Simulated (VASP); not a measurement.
**Relaxed cell of TiSb2: a test of cutoff and mesh**

How far does the relaxed cell of TiSb2 depend on cutoff and k mesh? The starting structure is a measured crystal structure from the Crystallography Open Database. The first relaxation on each setting starts from this cell expanded by 3 % in volume.

Method: Kohn-Sham DFT with plane waves and PAW; PBEsol, in VASP 6.6.1.

## 1. The structure

It takes space group I4/mcm (No. 140, tetragonal). The conventional cell has a = 6.653 Å, b = 6.653 Å, c = 5.807 Å, α = 90.00°, β = 90.00°, γ = 90.00°. Nearest to Sb lie 1 Sb at 2.85 Å and 4 Ti at 2.92 Å. Nearest to Ti lie 2 Ti at 2.90 Å and 8 Sb at 2.92 Å. Farther neighbours are not listed.

Structure file:

```cif
data_structure
_symmetry_space_group_name_H-M 'I4/mcm'
_symmetry_Int_Tables_number 140
_cell_length_a 6.6528
_cell_length_b 6.6528
_cell_length_c 5.8071
_cell_angle_alpha 90.000
_cell_angle_beta 90.000
_cell_angle_gamma 90.000
_cell_volume 257.02
loop_
_atom_site_label
_atom_site_type_symbol
_atom_site_symmetry_multiplicity
_atom_site_Wyckoff_symbol
_atom_site_fract_x
_atom_site_fract_y
_atom_site_fract_z
_atom_site_occupancy
Sb1 Sb 8 h 0.15159 0.34841 0.50000 1
Ti1 Ti 4 a 0.00000 0.00000 0.75000 1
```

## 2. Reference relaxation

This run starts from the cell of an earlier relaxation, which isn't shown; the restart sets up the plane waves anew.

File INCAR:

```
SYSTEM = TiSb2
PREC = Accurate
ENCUT = 450
EDIFF = 1E-06
NELM = 100
ISMEAR = 1
SIGMA = 0.15
LREAL = .FALSE.
ALGO = Normal
GGA = PS
NBANDS = 28
LASPH = .TRUE.
LORBIT = 11
LWAVE = .FALSE.
LCHARG = .FALSE.
KPAR = 8
IBRION = 2
NSW = 50
ISIF = 3
EDIFFG = -0.006
```

File POSCAR:

```
TiSb2
1.0
   -3.3183104267      3.3183104267      2.8574531149
    3.3183104267     -3.3183104267      2.8574531149
    3.3183104267      3.3183104267     -2.8574531149
Sb Ti
4 2
Direct
    0.8469121216      0.6530878784      0.5000000000
    0.3469121216      0.8469121216      0.1938242431
    0.1530878784      0.3469121216      0.5000000000
    0.6530878784      0.1530878784      0.8061757569
    0.7500000000      0.7500000000      0.0000000000
    0.2500000000      0.2500000000      0.0000000000
```

File KPOINTS:

```
Automatic mesh
0
Gamma
8 8 8
0 0 0
```

PAW data sets: Sb and Ti_sv (PBE family, release 64).

Run with:

```bash
$ mpirun -np 8 vasp_std
```

Log:

```text
[banner, memory and clock lines left out]
running    8 mpi-ranks, on    1 nodes
 distrk:  each k-point on    1 cores,    8 groups
 distr:  one band on    1 cores,    1 groups

 POSCAR found type information on POSCAR SbTi
 POSCAR found :  2 types and       6 ions
|                                                                             |
|           W    W    AA    RRRRR   N    N  II  N    N   GGGG   !!!           |
|           W    W   A  A   R    R  NN   N  II  NN   N  G    G  !!!           |
|           W    W  A    A  R    R  N N  N  II  N N  N  G       !!!           |
|           W WW W  AAAAAA  RRRRR   N  N N  II  N  N N  G  GGG   !            |
|           WW  WW  A    A  R   R   N   NN  II  N   NN  G    G                |
|           W    W  A    A  R    R  N    N  II  N    N   GGGG   !!!           |
|                                                                             |
|     For optimal performance we recommend to set                             |
|       NCORE = 2 up to number-of-cores-per-socket                            |
|     NCORE specifies how many cores store one orbital (NPAR=cpu/NCORE).      |
|     This setting can greatly improve the performance of VASP for DFT.       |
|     The default, NCORE=1 might be grossly inefficient on modern             |
|     multi-core architectures or massively parallel machines. Do your        |
|     Unfortunately you need to use the default for GW and RPA                |
|     calculations (for HF NCORE is supported but not extensively tested      |
|     yet).                                                                   |
|                                                                             |

|                                                                             |
|               ----> ADVICE to this user running VASP <----                  |
|                                                                             |
|     You enforced a specific xc type in the INCAR file but a different       |
|     [... a line on the potential file left out ...]
|     I HOPE YOU KNOW WHAT YOU ARE DOING!                                     |
|                                                                             |

 LDA part: xc-table for (Slater+PW92), standard interpolation
 POSCAR, INCAR and KPOINTS ok, starting setup
 FFT: planning ... GRIDC
 FFT: planning ... GRID_SOFT
 FFT: planning ... GRID
 WAVECAR not read
 entering main loop
       N       E                     dE             d eps       ncg     rms          rms(c)
DAV:   1     0.406607884853E+03    0.40661E+03   -0.18191E+04  3312   0.138E+03
DAV:   2     0.117290995199E+02   -0.39488E+03   -0.38630E+03  3500   0.403E+02
DAV:   3    -0.355107903401E+02   -0.47240E+02   -0.46331E+02  5468   0.122E+02
DAV:   4    -0.400311956860E+02   -0.45204E+01   -0.44959E+01  5168   0.326E+01
DAV:   5    -0.402925480107E+02   -0.26135E+00   -0.26124E+00  4816   0.658E+00    0.147E+01
DAV:   6    -0.391202491949E+02    0.11723E+01   -0.35913E+01  4788   0.366E+01    0.816E+00
DAV:   7    -0.378732356749E+02    0.12470E+01   -0.12942E+01  4644   0.212E+01    0.494E+00
DAV:   8    -0.377345629620E+02    0.13867E+00   -0.11156E+00  4228   0.758E+00    0.759E-01
DAV:   9    -0.377334100277E+02    0.11529E-02   -0.59332E-02  4956   0.189E+00    0.486E-01
DAV:  10    -0.377333425169E+02    0.67511E-04   -0.93034E-03  5224   0.816E-01    0.100E-01
DAV:  11    -0.377332064630E+02    0.13605E-03   -0.17176E-03  4596   0.315E-01    0.557E-02
DAV:  12    -0.377331928443E+02    0.13619E-04   -0.16758E-04  4732   0.778E-02    0.613E-03
DAV:  13    -0.377331921092E+02    0.73507E-06   -0.51704E-06  4216   0.171E-02
   1 F= -.37733192E+02 E0= -.37734022E+02  d E =-.377332E+02
 curvature:   0.00 expect dE= 0.000E+00 dE for cont linesearch  0.000E+00
 trial: gam= 0.00000 g(F)=  0.374E-06 g(S)=  0.179E-04 ort = 0.000E+00 (trialstep = 0.100E+01)
 search vector abs. value=  0.183E-04
 bond charge predicted
       N       E                     dE             d eps       ncg     rms          rms(c)
DAV:   1    -0.377332839946E+02   -0.91150E-04   -0.27494E-03  4384   0.544E-01    0.792E-02
DAV:   2    -0.377332368559E+02    0.47139E-04   -0.10061E-03  4628   0.248E-01    0.327E-02
DAV:   3    -0.377332001615E+02    0.36694E-04   -0.28952E-04  5116   0.901E-02    0.200E-02
DAV:   4    -0.377331942800E+02    0.58815E-05   -0.46477E-05  5308   0.512E-02    0.742E-03
DAV:   5    -0.377331954075E+02   -0.11275E-05   -0.58952E-06  3724   0.142E-02    0.485E-03
DAV:   6    -0.377331962644E+02   -0.85691E-06   -0.44267E-07  2272   0.486E-03
   2 F= -.37733196E+02 E0= -.37734022E+02  d E =-.415522E-05
 trial-energy change:   -0.000004  1 .order   -0.000008   -0.000018    0.000003
 step:   0.8490(harm=  0.8490)  dis= 0.00004  next Energy=   -37.733200 (dE=-0.775E-05)
 reached required accuracy - stopping structural energy minimisation
```

Wall time 27 s (8 MPI ranks of Intel Xeon 6975P-C (Granite Rapids), shared host); peak memory 2.9 GiB.

Lines that name or quote the potential files are left out of all logs, and their timing lines are given in words.

Parts of OUTCAR (step 2):

```text
ion  position               nearest neighbor table
   1  0.847  0.653  0.500-   3 2.87   5 2.89   5 2.89   6 2.89   6 2.89   3 3.39   3 3.39   4 3.51
                             2 3.51   4 3.51   2 3.51   4 3.56   2 3.56   2 3.56   4 3.56
   2  0.347  0.847  0.194-   4 2.87   5 2.89   6 2.89   6 2.89   5 2.89   4 3.39   4 3.39   1 3.51
                             3 3.51   3 3.51   1 3.51   1 3.56   3 3.56   1 3.56   3 3.56
   3  0.153  0.347  0.500-   1 2.87   6 2.89   6 2.89   5 2.89   5 2.89   1 3.39   1 3.39   4 3.51
                             2 3.51   4 3.51   2 3.51   4 3.56   2 3.56   4 3.56   2 3.56
   4  0.653  0.153  0.806-   2 2.87   6 2.89   5 2.89   5 2.89   6 2.89   2 3.39   2 3.39   1 3.51
                             3 3.51   3 3.51   1 3.51   1 3.56   3 3.56   1 3.56   3 3.56
   5  0.750  0.750  0.000-   6 2.86   6 2.86   2 2.89   4 2.89   4 2.89   2 2.89   1 2.89   1 2.89
                             3 2.89   3 2.89
   6  0.250  0.250  0.000-   5 2.86   5 2.86   2 2.89   4 2.89   4 2.89   2 2.89   3 2.89   3 2.89
                             1 2.89   1 2.89

  LATTYP: Found a body centered tetragonal cell.
 ALAT       =     6.6366208534
 C/A-ratio  =     0.8611168780

 Subroutine GETGRP returns: Found 16 space group operations
 (whereof  8 operations were pure point group operations)

The static configuration has the point symmetry C_4h.
 The point group associated with its full space group is D_4h.

 Found     59 irreducible k-points:

   k-points           NKPTS =     59   k-points in BZ     NKDIM =     59   number of bands    NBANDS=     28

   dimension x,y,z NGX =    40 NGY =   40 NGZ =   40
   dimension x,y,z NGXF=    80 NGYF=   80 NGZF=   80

   ENCUT  =  450.0 eV  33.07 Ry    5.75 a.u.   9.50  9.50  9.50*2*pi/ulx,y,z

   NELECT =      44.0000    total number of electrons

 k-points in reciprocal lattice and weights: Automatic mesh
   0.00000000  0.00000000  0.00000000       0.002
   0.12500000  0.00000000 -0.00000000       0.016
   0.25000000  0.00000000 -0.00000000       0.016
   0.37500000  0.00000000 -0.00000000       0.016
   0.50000000  0.00000000 -0.00000000       0.008
   0.12500000  0.12500000 -0.00000000       0.016
   0.25000000  0.12500000 -0.00000000       0.031
   0.37500000  0.12500000 -0.00000000       0.031
   0.50000000  0.12500000 -0.00000000       0.031
[...]
-0.37500000 -0.37500000  0.37500000       0.004
   0.50000000  0.50000000  0.50000000       0.002

 average (electrostatic) potential at core
       1 -82.5663       2 -82.5663       3 -82.5663       4 -82.5663       5 -70.7663
       6 -70.7663

 E-fermi :   9.9512

 k-point     1 :       0.0000    0.0000    0.0000
  band No.  band energies     occupation
    ...
     18       6.8193      2.00000
     19       6.8193      2.00000
     20       7.4601      2.00000
     21       8.2090      2.00000
     22       9.0057      2.00000
     23      10.2961     -0.00541
     24      10.7359     -0.00000
     25      11.3896     -0.00000
     26      11.3896     -0.00000
     27      11.7838     -0.00000
    ...

 k-point     2 :       0.1250    0.0000   -0.0000
  band No.  band energies     occupation
    ...
     18       7.1881      2.00000
     19       7.1915      2.00000
     20       7.4790      2.00000
     21       8.1875      2.00000
     22       9.0186      2.00000
     23      10.5530     -0.00000
     24      10.7278     -0.00000
     25      11.2895     -0.00000
     26      11.3362     -0.00000
     27      11.8128     -0.00000
    ...

 k-point     3 :       0.2500    0.0000   -0.0000
  band No.  band energies     occupation
    ...
     18       7.5668      2.00000
     19       7.8034      2.00000
     20       8.0918      2.00000
     21       8.6290      2.00000
     22       9.1122      2.00000
     23      10.6445     -0.00000
     24      10.7934     -0.00000
     25      11.0811     -0.00000
     26      11.1122     -0.00000
     27      11.8343     -0.00000
    ...

  Total        0.0228686      0.0228686      0.0022786      0.0000000      0.0000000      0.0000000
  in kB        0.2912629      0.2912629      0.0290212      0.0000000      0.0000000      0.0000000
  external PRESSURE =       0.2038490 kB  Pullay stress =       0.0000000 kB

  energy-cutoff  :      450.00
  volume of cell :      125.80
      direct lattice vectors                 reciprocal lattice vectors
    -3.318128658  3.318128658  2.856392309     0.000000000  0.150687346  0.175045983
     3.318128658 -3.318128658  2.856392309     0.150687346  0.000000000  0.175045983
     3.318128658  3.318128658 -2.856392309     0.150687346  0.150687346  0.000000000

 POSITION                                       TOTAL-FORCE (eV/Angst)
 -----------------------------------------------------------------------------------
      1.01588      2.30225      2.85639        -0.000272      0.000272      0.000000
      2.30225     -1.01588      2.85639         0.000272      0.000272     -0.000000
      2.30225      1.01588      0.00000         0.000272     -0.000272      0.000000
      1.01588      4.33401     -0.00000        -0.000272     -0.000272      0.000000
      3.31813      3.31813      1.42820        -0.000000     -0.000000      0.000000
      0.00000      0.00000      1.42820        -0.000000      0.000000      0.000000
 -----------------------------------------------------------------------------------
    total drift:                               -0.000000     -0.000000      0.000000

  FREE ENERGIE OF THE ION-ELECTRON SYSTEM (eV)
  ---------------------------------------------------
  free  energy   TOTEN  =       -37.7331962644 eV

  energy  without entropy=      -37.7356742472  energy(sigma->0) =      -37.73402226

 reached required accuracy - stopping structural energy minimisation

 total charge
# of ion       s       p       d       tot
------------------------------------------
    1        1.155   1.259   0.049   2.463
    2        1.155   1.259   0.049   2.463
    3        1.155   1.259   0.049   2.463
    4        1.155   1.259   0.049   2.463
    5        2.161   6.106   2.024  10.292
    6        2.161   6.106   2.024  10.292
--------------------------------------------------
tot          8.943  17.250   4.244  30.437

[... 3 further parts left out ...]
```

CONTCAR:

```
TiSb2
   1.00000000000000
    -3.3181286578769464    3.3181286578769464    2.8563923086587204
     3.3181286578769464   -3.3181286578769464    2.8563923086587204
     3.3181286578769464    3.3181286578769464   -2.8563923086587204
  Sb              Ti
     4     2
Direct
     0.8469192768332294    0.6530807231667706    0.5000000000000000
     0.3469192768332294    0.8469192768332294    0.1938385535664641
     0.1530807231667706    0.3469192768332294    0.5000000000000000
     0.6530807231667706    0.1530807231667706    0.8061614464335359
     0.7500000000000000    0.7500000000000000    1.0000000000000000
     0.2500000000000000    0.2500000000000000    0.0000000000000000
```

The PAW data sets were made with PBE, which is usual practice but a small mismatch for other functionals. The run keeps the 16 symmetry operations of its start, so it cannot find a distortion of lower symmetry.

The reference relaxation ends at 20.966 Å³ an atom.

## 3. Relaxation with a cutoff of 270 eV

Against step 2 the input has ENCUT = 270. This run starts from the cell of an earlier relaxation, which isn't shown; the restart sets up the plane waves anew.

Edit INCAR of step 2 so:

```diff
@@ -2,3 +2,3 @@
 PREC = Accurate
-ENCUT = 450
+ENCUT = 270
 EDIFF = 1E-06
```

File POSCAR:

```
TiSb2
1.0
   -3.3153438948      3.3153438948      2.8565365386
    3.3153438948     -3.3153438948      2.8565365386
    3.3153438948      3.3153438948     -2.8565365386
Sb Ti
4 2
Direct
    0.8469266135      0.6530733865      0.5000000000
    0.3469266135      0.8469266135      0.1938532269
    0.1530733865      0.3469266135      0.5000000000
    0.6530733865      0.1530733865      0.8061467731
    0.7500000000      0.7500000000      0.0000000000
    0.2500000000      0.2500000000      0.0000000000
```

KPOINTS is that of step 2.

Run with:

```bash
$ mpirun -np 8 vasp_std
```

Log:

```text
[banner, memory and clock lines left out]
running    8 mpi-ranks, on    1 nodes
[...]
[... a notice as in an earlier step ...]

 [... a notice as in an earlier step ...]

 LDA part: xc-table for (Slater+PW92), standard interpolation
 POSCAR, INCAR and KPOINTS ok, starting setup
[...]
entering main loop
       N       E                     dE             d eps       ncg     rms          rms(c)
DAV:   1     0.308937588077E+03    0.30894E+03   -0.13955E+04  3632   0.974E+02
DAV:   2     0.159696133776E+01   -0.30734E+03   -0.29929E+03  3580   0.328E+02
DAV:   3    -0.366445809863E+02   -0.38242E+02   -0.37659E+02  5620   0.103E+02
DAV:   4    -0.400333100585E+02   -0.33887E+01   -0.33742E+01  4688   0.264E+01
[...]
DAV:  11    -0.377291533830E+02    0.95397E-04   -0.12970E-03  4592   0.251E-01    0.482E-02
DAV:  12    -0.377291387867E+02    0.14596E-04   -0.95288E-05  4624   0.569E-02    0.355E-03
DAV:  13    -0.377291383966E+02    0.39011E-06   -0.27058E-06  3368   0.108E-02
   1 F= -.37729138E+02 E0= -.37729967E+02  d E =-.377291E+02
[... from here on, the cycles between the ionic steps are left out ...]
   2 F= -.37729153E+02 E0= -.37729970E+02  d E =-.148735E-04
   3 F= -.37729216E+02 E0= -.37730038E+02  d E =-.780220E-04
   4 F= -.37729216E+02 E0= -.37730040E+02  d E =-.779072E-04
   5 F= -.37729217E+02 E0= -.37730040E+02  d E =-.788041E-04
   6 F= -.37729218E+02 E0= -.37730041E+02  d E =-.797453E-04
   7 F= -.37729219E+02 E0= -.37730042E+02  d E =-.804920E-04
   8 F= -.37729230E+02 E0= -.37730050E+02  d E =-.114126E-04
 trial-energy change:   -0.000011  1 .order   -0.000014   -0.000022   -0.000005
 step:   1.1824(harm=  1.1824)  dis= 0.00009  next Energy=   -37.729233 (dE=-0.146E-04)
 reached required accuracy - stopping structural energy minimisation
```

Run time: 47 s. Hardware: 8 MPI ranks; peak memory 1.8 GiB; 6.1 min of CPU time.

Parts of OUTCAR (step 3):

```text
  Total        0.0074669      0.0074669     -0.0079011      0.0000000      0.0000000     -0.0000000
  in kB        0.0953853      0.0953853     -0.1009311      0.0000000      0.0000000     -0.0000000
  external PRESSURE =       0.0299465 kB  Pullay stress =       0.0000000 kB

 POSITION                                       TOTAL-FORCE (eV/Angst)
 -----------------------------------------------------------------------------------
      1.01489      2.29984      2.85374        -0.000034      0.000034     -0.000000
      2.29984     -1.01489      2.85374         0.000034      0.000034      0.000000
      2.29984      1.01489      0.00000         0.000034     -0.000034     -0.000000
      1.01489      4.32962     -0.00000        -0.000034     -0.000034     -0.000000
      0.00000      0.00000      4.28061        -0.000000     -0.000000     -0.000000
      0.00000      0.00000      1.42687        -0.000000      0.000000     -0.000000
 -----------------------------------------------------------------------------------
    total drift:                               -0.000000     -0.000000      0.000000

  FREE ENERGIE OF THE ION-ELECTRON SYSTEM (eV)
  ---------------------------------------------------
  free  energy   TOTEN  =       -37.7292303012 eV

  energy  without entropy=      -37.7316906278  energy(sigma->0) =      -37.73005041

[... 2 parts as in an earlier step ...]

[... 2 further parts left out ...]
[key lines of the parts left out:]
E-fermi :   9.9952
```

With a cutoff of 270 eV the cell ends at 20.904 Å³ an atom, -0.30 % from the reference.

[end of part 1 of 2]

[Lines on the potential files, build, host, timing and source positions are cut from VASP's logs without a mark.]

[Logs are printed without paths, hosts, clocks, repeated set-up lines and the standing remarks that a program may print on its own settings, such as how far it seeks lower states.]

[Hosts, paths, dates, database ids (printed as entryN), source tags and the programs' standing remarks are cut or masked in the printed files.]
